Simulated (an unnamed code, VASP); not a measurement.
# Si7S16 (V_Si): VASP beside the unnamed code, part 2 of 2

Aim: how closely do two programs agree when they are given the same cell, functional and k mesh? The cell is taken from a series of runs on this material, whose earlier steps may have relaxed, scaled, displaced or heated it; both programs get it as it stands.

VASP 6.6.1 and the unnamed code.

So far. Step 2 (VASP: single point, HSE06): The run ends at a pressure of 0.34 GPa, with forces up to 0.68 eV/Å.

In doubt: a hybrid run on one k-point, which bears on gaps, levels and energies.

## 3. The unnamed code: single point, HSE06

Level of this step: the unnamed code beside VASP: Kohn-Sham DFT, plane waves, HSE06 (unnamed code).

The unnamed code runs on its default PAW (the set named soft_2) files.

The same cell, functional, mesh and smearing now go to the unnamed code.

input.yaml reads:

```yaml
crystal:
  checkpoint: "../q0.relax_smeared.run"
  host: checkpoint
basis:
  ecutwfc: 420
  xc_grid: 2
hamiltonian:
  xc: hse06
kpoints:
  mp_grid: { grid: [1, 1, 1] }
scf:
  occupations: { method: fermi_dirac, width: 0.01 }
  max_iter: 100
output:
  forces: true
  charged_corrections:
    epsilon: [2.53, 2.6, 4.04]
    static_epsilon: [2.64, 2.72, 6.35]
    defect_position: [0.4005, 0.400695, 0.599485]
  eigenvalues: true
  eigenstates: { localisation: true }
  populations: true
checkpoint:
  read: "../q0.relax_smeared.run"
  write: "../q0.hyb.run"
  compress: false
  write_wavefunctions: false
  write_every: 100000
```

Started as:

```bash
$ dft run input.yaml --threads 4 --pin off --max-ram 9420MiB --backend cpu --events-out ev --progress --plain --runs-dir out
```

Numbers of over 12 decimals in the logs are rounded to 6 here.

The program printed:

```text
Warning: checkpoint.read: hamiltonian.xc differs: saved pbesol, current hse06; the SCF iterates under this deck's functional from the saved state
crystal.checkpoint: the structure is that of <dir>, a `relax` run, at its step 30: its result, under pbesol at a charge of 0 e; 23 atoms read, 0 with a starting moment; this deck's functional is hse06; crystal.structure_sha256 for this input is
exact exchange: scf.exx.singularity resolves to wigner_seitz, which cuts the screened interaction at the faces of the exchange supercell's Wigner-Seitz cell, so that each pair interacts once, at the shortest of its separations (the periodic images that this leaves out come, for a point-like exchange hole, to about 0.033 eV on a filled level). The cut falls within the interaction's reach, and what an exchange supercel [...]
Engine: dft, aarch64-unknown-linux-gnu
Pseudopotentials: kind: paw
Pseudopotential: Si, paw, valence charge 4, recommended cutoff 420 eV (normal), Si.paw
Pseudopotential: S, paw, valence charge 6, recommended cutoff 420 eV (normal), S.paw
Functional definition: HSE06
  parameter a = 0.25
  parameter omega = 0.11/bohr
  exchange = pbe_x - a*pbe_x_sr(omega) + a*exact_x_sr(omega)
  correlation = pbe_c
Crystal: 23 atoms, lattice volume = 626.618 Å³
Basis set: ecut = 420 eV, 12263 PW (Γ), exchange–correlation on 150×120×150 points (8 copies of the dense FFT grid, shifted against one another)
Bands: 85, of which v1, the nominal top of the filled ones, is band 62 counted from 1 (61 counted from 0)
Symmetry: 1 space group operations
Space group: P1 (ITA 1), of the structure as read, at distance tolerance 8.6e-5 Å
k-points: 1
Non-local potential: Si, projectors of the file, l = 0: 2, l = 1: 2, l = 2: 2
Non-local potential: S, projectors of the file, l = 0: 2, l = 1: 2, l = 2: 2
PAW form: soft (Blöchl's): semilocal exchange-correlation on the pseudo side does not see the compensation charge
PAW frozen core: Si, regenerated for the run's functional, and the local potential with it (the file was generated under x = pbe(κ = 0.804, μ = 0.219515), c = pbe(β = 0.066725))
PAW frozen core: S, regenerated for the run's functional, and the local potential with it (the file was generated under x = pbe(κ = 0.804, μ = 0.219515), c = pbe(β = 0.066725))
PAW one-centre angular grid: Si, 110 points (default); XC on 64 Gauss nodes
PAW one-centre angular grid: S, 110 points (default); XC on 64 Gauss nodes
Initial density: read from a saved state, or passed on in memory by an earlier SCF of this step, an earlier step, the calling program or the single point that the run made first
Initial wavefunctions: pseudopotential atomic-orbital guess
Functional: x = pbe(κ = 0.804, μ = 0.219515), c = pbe(β = 0.066725), warm-up for x = pbe(κ = 0.804, μ = 0.219515) + 0.25 (exact − pbe) at short range (hse, ω = 0.207870 Å⁻¹), c = pbe(β = 0.066725); HSE06 as pw.x's `hse` composes it (authors' and Libxc's form: `xc: wpbeh`)
iter 1 solved again at ethr=6.46e-5 eV; its pass at ethr=1.00e-1 eV (dr2=8.01e-2 eV) is discarded
SCF iter   1: F=—  HF=-18894.187628 eV  |F-HF|=—  |Δ(HF+E_count)|=         —  Δρ=2.19e-3  dr2=4.36e-2  ethr=6.46e-5  ⟨swp⟩=15.0  Hψ=692  notcnv=0
preconditioner: auto → none  [insulator: Δε(μ)=2.172 eV  Ē_g=9.982 eV  σ=0.010 eV  W_gap=1.00  n_scr=102 (ndim 8)  ℏωp=16.5 eV  f_vac=0.131  D(μ)=0.00/eV (n_scr^D=0)]
SCF iter   2: F=—  HF=-18894.179933 eV  |F-HF|=—  |Δ(HF+E_count)|=   7.69e-3  Δρ=9.03e-4  dr2=9.74e-3  ethr=3.52e-5  ⟨swp⟩=5.0  Hψ=242  notcnv=0
SCF iter   3: F=—  HF=-18894.178289 eV  |F-HF|=—  |Δ(HF+E_count)|=   1.64e-3  Δρ=5.18e-4  dr2=2.10e-3  ethr=7.86e-6  ⟨swp⟩=5.0  Hψ=245  notcnv=0
SCF iter   4: F=—  HF=-18894.178190 eV  |F-HF|=—  |Δ(HF+E_count)|=   9.90e-5  Δρ=2.66e-4  dr2=6.47e-4  ethr=1.70e-6  ⟨swp⟩=4.0  Hψ=187  notcnv=0
SCF iter   5: F=-18894.178094 eV  HF=-18894.178119 eV  |F-HF|=2.55e-5  |Δ(HF+E_count)|=   7.08e-5  Δρ=9.75e-5  dr2=7.12e-5  ethr=5.22e-7  ⟨swp⟩=3.0  Hψ=170  notcnv=0
SCF 1 stopped early in 5 iterations: F = -18894.178094 eV  dr2 = 7.12e-5
  greatest PAW one-centre occupation: 0.876 electrons in one spin orbital (limit 2), on the S atom at site 19 (counted from 0), in its partial waves of l = 0
Initial density: handed on by an earlier stage of this run
Initial wavefunctions: those handed on with the density
Functional: x = pbe(κ = 0.804, μ = 0.219515) + 0.25 (exact − pbe) at short range (hse, ω = 0.207870 Å⁻¹), c = pbe(β = 0.066725); HSE06 as pw.x's `hse` composes it (authors' and Libxc's form: `xc: wpbeh`)
Exchange kernel: α = 0.2500, screened, ω = 0.2079 Å⁻¹, Wigner–Seitz truncation, v(0) = 822.2010 eV·Å³, q-mesh 1×1×1, nearest image of the exchange supercell L = 8.15 Å, pair-density grid 40×27×40, without the augmentation charges, whose exchange is taken in its separable form (sized by the pseudopotential files, 50×50×72 at the most)
Frozen-core exchange: fock
SCF iter   1: F=—  HF=-18906.585162 eV  |F-HF|=—  |Δ(HF+E_count)|=         —  Δρ=3.53e-3  dr2=1.00e-1  ethr=5.74e-7  ⟨swp⟩=12.0  Hψ=530  notcnv=0
preconditioner: auto → none  [insulator: Δε(μ)=3.383 eV  Ē_g=11.599 eV  σ=0.010 eV  W_gap=1.00  n_scr=102 (ndim 8)  ℏωp=16.5 eV  f_vac=0.133  D(μ)=0.00/eV (n_scr^D=0)]
SCF iter   2: F=—  HF=-18906.553112 eV  |F-HF|=—  |Δ(HF+E_count)|=   3.21e-2  Δρ=1.63e-3  dr2=2.10e-2  ethr=5.74e-7  ⟨swp⟩=5.0  Hψ=362  notcnv=0
SCF iter   3: F=—  HF=-18906.585321 eV  |F-HF|=—  |Δ(HF+E_count)|=   3.22e-2  Δρ=1.10e-3  dr2=6.38e-3  ethr=5.74e-7  ⟨swp⟩=5.0  Hψ=335  notcnv=0
SCF iter   4: F=—  HF=-18906.583180 eV  |F-HF|=—  |Δ(HF+E_count)|=   2.14e-3  Δρ=3.39e-4  dr2=7.91e-4  ethr=5.74e-7  ⟨swp⟩=4.0  Hψ=242  notcnv=0
SCF iter   5: F=—  HF=-18906.583061 eV  |F-HF|=—  |Δ(HF+E_count)|=   1.19e-4  Δρ=1.04e-4  dr2=4.11e-4  ethr=4.52e-7  ⟨swp⟩=3.0  Hψ=179  notcnv=0
SCF iter   6: F=—  HF=-18906.584206 eV  |F-HF|=—  |Δ(HF+E_count)|=   1.14e-3  Δρ=1.39e-4  dr2=2.75e-4  ethr=1.81e-7  ⟨swp⟩=5.0  Hψ=226  notcnv=0
iter 7 solved again at ethr=1.26e-8 eV; its pass at ethr=1.81e-7 eV (dr2=1.56e-5 eV) is discarded
SCF iter   7: F=—  HF=-18906.584134 eV  |F-HF|=—  |Δ(HF+E_count)|=   7.15e-5  Δρ=3.99e-5  dr2=2.00e-5  ethr=1.26e-8  ⟨swp⟩=2.0  Hψ=337  notcnv=0
SCF iter   8: F=-18906.584127 eV  HF=-18906.584129 eV  |F-HF|=2.28e-6  |Δ(HF+E_count)|=   5.54e-6  Δρ=1.23e-5  dr2=7.17e-6  ethr=1.25e-8  ⟨swp⟩=3.0  Hψ=178  notcnv=0
SCF 2 stopped early in 8 iterations: F = -18906.584127 eV  dr2 = 7.17e-6
  Residual-converged pass: ⟨swp⟩=4.0  Hψ=236  notcnv=0  max |occ|·‖R‖ = 5.7e-6 eV (tolerance 6.7e-6 eV)  dr2=7.26e-6  dr2_onsite=3.33e-8  max |Δocc| = 0.0e0
  greatest PAW one-centre occupation: 0.881 electrons in one spin orbital (limit 2), on the S atom at site 19 (counted from 0), in its partial waves of l = 0
hybrid outer 1: dexx = +4.313e-2 eV, tail = 2.57e-5 eV
Exchange kernel: α = 0.2500, screened, ω = 0.2079 Å⁻¹, Wigner–Seitz truncation, v(0) = 822.2010 eV·Å³, q-mesh 1×1×1, nearest image of the exchange supercell L = 8.15 Å, pair-density grid 40×27×40, without the augmentation charges, whose exchange is taken in its separable form (sized by the pseudopotential files, 50×50×72 at the most)
Frozen-core exchange: fock
SCF iter   1: F=—  HF=-18906.584012 eV  |F-HF|=—  |Δ(HF+E_count)|=         —  Δρ=1.98e-5  dr2=6.15e-6  ethr=1.04e-7  ⟨swp⟩=8.0  Hψ=232  notcnv=0
preconditioner: auto → none  [insulator: Δε(μ)=3.378 eV  Ē_g=11.603 eV  σ=0.010 eV  W_gap=1.00  n_scr=102 (ndim 8)  ℏωp=16.5 eV  f_vac=0.136  D(μ)=0.00/eV (n_scr^D=0)]
SCF iter   2: F=—  HF=-18906.584011 eV  |F-HF|=—  |Δ(HF+E_count)|=   1.46e-6  Δρ=6.06e-6  dr2=2.24e-7  ethr=4.68e-9  ⟨swp⟩=3.0  Hψ=165  notcnv=0
SCF iter   3: F=—  HF=-18906.584011 eV  |F-HF|=—  |Δ(HF+E_count)|=   4.45e-7  Δρ=3.82e-6  dr2=1.28e-7  ethr=1.27e-10  ⟨swp⟩=5.0  Hψ=246  notcnv=0  defer=4
SCF iter   4: F=-18906.584011 eV  HF=-18906.584011 eV  |F-HF|=5.68e-9  |Δ(HF+E_count)|=   3.08e-8  Δρ=7.84e-7  dr2=8.92e-9  ethr=9.82e-11  ⟨swp⟩=3.0  Hψ=193  notcnv=0
SCF 3 converged in 4 iterations: F = -18906.584011 eV  dr2 = 8.92e-9
  Residual-converged pass: ⟨swp⟩=3.0  Hψ=209  notcnv=0  max |occ|·‖R‖ = 1.0e-6 eV (tolerance 1.5e-6 eV)  dr2=9.13e-9  dr2_onsite=1.09e-10  max |Δocc| = 0.0e0
hybrid outer 2: dexx = +5.550e-7 eV, tail = 1.98e-8 eV, Δε = 5.90e-4 eV (about 2.08e-5 eV left of the loop's levels), ΔF = 6.37e-3 eV/Å (tail 7.16e-4)
hybrid SCF converged: 2 outer / 12 inner (+5 warm-up), last move |dexx| = 5.55e-7 eV, tail = 1.98e-8 eV
Stability not checked: this state was not tested for a lower state beside it, because the functional holds exact exchange (a hybrid, or Hartree-Fock), whose exchange loop this test does not read (fock_operator; see scf.lower_state_search)
Free energy (F): -18906.584011 eV
Frozen-core exchange: fock
Harris-Foulkes:  -18906.584011 eV  (|F-HF|=5.68e-9)
Internal energy: -18906.584011 eV  (E = F + TS)
E sigma→0 (E₀):  -18906.584011 eV
Fermi energy:    3.658395 eV
--- Per-component energies (eV) ---
  E_band       = -566.954729
  E_kinetic    = 2009.143557
  E_local      = -3999.847209  (includes V_loc(G=0)·N_el)
  E_nonlocal   = 625.777518
  E_hartree    = 1382.701546
  E_xc         = -1564.844524
  E_vxc        = -1393.962978  (∫ρ·V_xc dr)
  E_exx        = -222.251694  (= α·E_x^exact, valence–valence)
  E_paw        = -13360.682055  (= ΣΔE_a)
  E_vpaw       = -128.966591  (= ΣTr[D̂ρ^β])
  E_aug_tail   = 0.000063  (compensation charges beyond the density's cutoff)
  E_ewald      = -3774.673823
  E_core_change = -1.907390  (= ΣΔE_core)
  E_smearing   = -0.000000  (= −TS)
  E_closure    = -0.000000  (closes the sum)
  Σ components = -18906.584011   (vs F -18906.584011, Δ=-3.64e-12)
--- Forces (eV/Å), atoms counted from 1 ---
  atom   1  Si    -0.00036412    -0.01961917     0.00840652
  atom   2  Si    -0.02686013     0.02715921    -0.02856890
  atom   3  Si    -0.00439453    -0.02051275    -0.02331509
  atom   4  Si    -0.01030167     0.07327324     0.18299198
  atom   5  Si    -0.00564685     0.01307412     0.01544701
  atom   6  Si     0.02015449     0.09129612    -0.14536586
  atom   7  Si    -0.00579390    -0.00747298    -0.00182880
  atom   8  S      0.12928679     0.34563086    -0.12571949
  atom   9  S      0.38621804     0.13150242    -0.00301104
  atom  10  S      0.22738278     0.26063568     0.26617143
  atom  11  S      0.32914936     0.12146922    -0.00988502
  atom  12  S     -0.35649630    -0.14494538     0.01348490
  atom  13  S     -0.15568170    -0.33073347     0.22421075
  atom  14  S     -0.36346038    -0.17061692     0.02094015
  atom  15  S     -0.12190488    -0.27436000     0.15056629
  atom  16  S      0.05705418    -0.31441310    -0.00928796
  atom  17  S      0.30373892    -0.21423884    -0.21841027
  atom  18  S      0.04854398    -0.44165518     0.03453813
  atom  19  S      0.43121766    -0.07691601    -0.04911563
  atom  20  S     -0.43431912     0.03737872    -0.32470889
  atom  21  S     -0.06312943     0.31075439     0.01436976
  atom  22  S     -0.26092507     0.24701601    -0.03084682
  atom  23  S     -0.12324616     0.35637189     0.03916899
  max |Σ_I F_I| component: 2.32e-4 eV/Å
--- Band table (eV) ---
  k-point 0: bands = [... 58 lower, 0.7204, 1.0018, 1.8496, 1.9694, 5.3474, 5.5833, 5.6756, 5.8667, ... 19 higher]
--- Löwdin populations: 23 sites ---
  site symbol       q [e]
     0     Si      3.1887
     1     Si      3.1844
     2     Si      3.1831
     3     Si      3.1819
     4     Si      3.1839
     5     Si      3.1909
     6     Si      3.1842
     7      S      6.2218
     8      S      6.2357
     9      S      6.0834
    10      S      6.2571
    11      S      6.2520
    12      S      6.1339
    13      S      6.2584
    14      S      6.2347
    15      S      6.2639
    16      S      6.1521
    17      S      6.2718
    18      S      6.2352
    19      S      6.0877
    20      S      6.2646
    21      S      6.2396
    22      S      6.2471
  spilling = 0.018259 (of n_electrons = 124.000000)
```

Wall time 12 s (4 threads of Arm Neoverse V2, shared host); peak memory 0.83 GiB.

The column dr2 measures how far the density is from self-consistency, as an energy; F and HF (Harris–Foulkes) agree once it is small.

## 4. Comparison

Known differences besides the potentials themselves: exact exchange at q = 0 is treated differently, which shows on coarse meshes; VASP keeps PBE cores, the unnamed code makes them for the functional; the cutoff is 420 eV in the unnamed code and 400 eV in VASP (PREC = Accurate, projectors in real space); VASP takes a coarser grid for exact exchange (PRECFOCK = Fast). Total energies have different zeros and are not compared.

Compared:

```tsv
quantity	unnamed code	VASP	difference
gap on the k mesh (eV)	3.378	3.427	-0.049
```

Forces on 7 of the 23 atoms, those with the largest forces and the largest differences (eV/Å; atoms numbered as in POSCAR):

```tsv
atom	unnamed code x, y, z	VASP x, y, z
S9	0.386, 0.132, -0.003	0.447, 0.160, 0.001
S10	0.227, 0.261, 0.266	0.298, 0.367, 0.352
S13	-0.156, -0.331, 0.224	-0.225, -0.462, 0.225
S17	0.304, -0.214, -0.218	0.423, -0.278, -0.241
S18	0.049, -0.442, 0.035	0.068, -0.510, 0.031
S19	0.431, -0.077, -0.049	0.497, -0.094, -0.062
S20	-0.434, 0.037, -0.325	-0.558, 0.063, -0.380
```

The forces differ by 46 meV/Å r.m.s., which is 19.2 % of the r.m.s. force of 0.240 eV/Å (both taken over all components). A gap on the mesh is an upper bound, since the band edges may lie between its points.

## 5. Summary of results

```yaml
r_m_s_force_difference_single_point_hse06: 19 % of the r.m.s. force
difference_in_gap_on_the_k_mesh_single_point_hse06: -0.049 eV
```

**Reading.** The r.m.s. force difference is 19 % of the r.m.s. force (single point, HSE06), beyond the 3 % picked in this series as the mark of a large difference. What causes the difference of the single point, HSE06 pair stays open here. How closely two codes agree says nothing of how well the functional describes the real material.

[Lines on the potential files, build, host, timing and source positions are cut from VASP's logs without a mark.]

[Logs are printed without paths, hosts, clocks, repeated set-up lines and the standing remarks that a program may print on its own settings, such as how far it seeks lower states.]

[Hosts, paths, dates, database ids (printed as entryN), source tags and the programs' standing remarks are cut or masked in the printed files.]

[VASP runs that did not converge can be left out without a line of their own.]
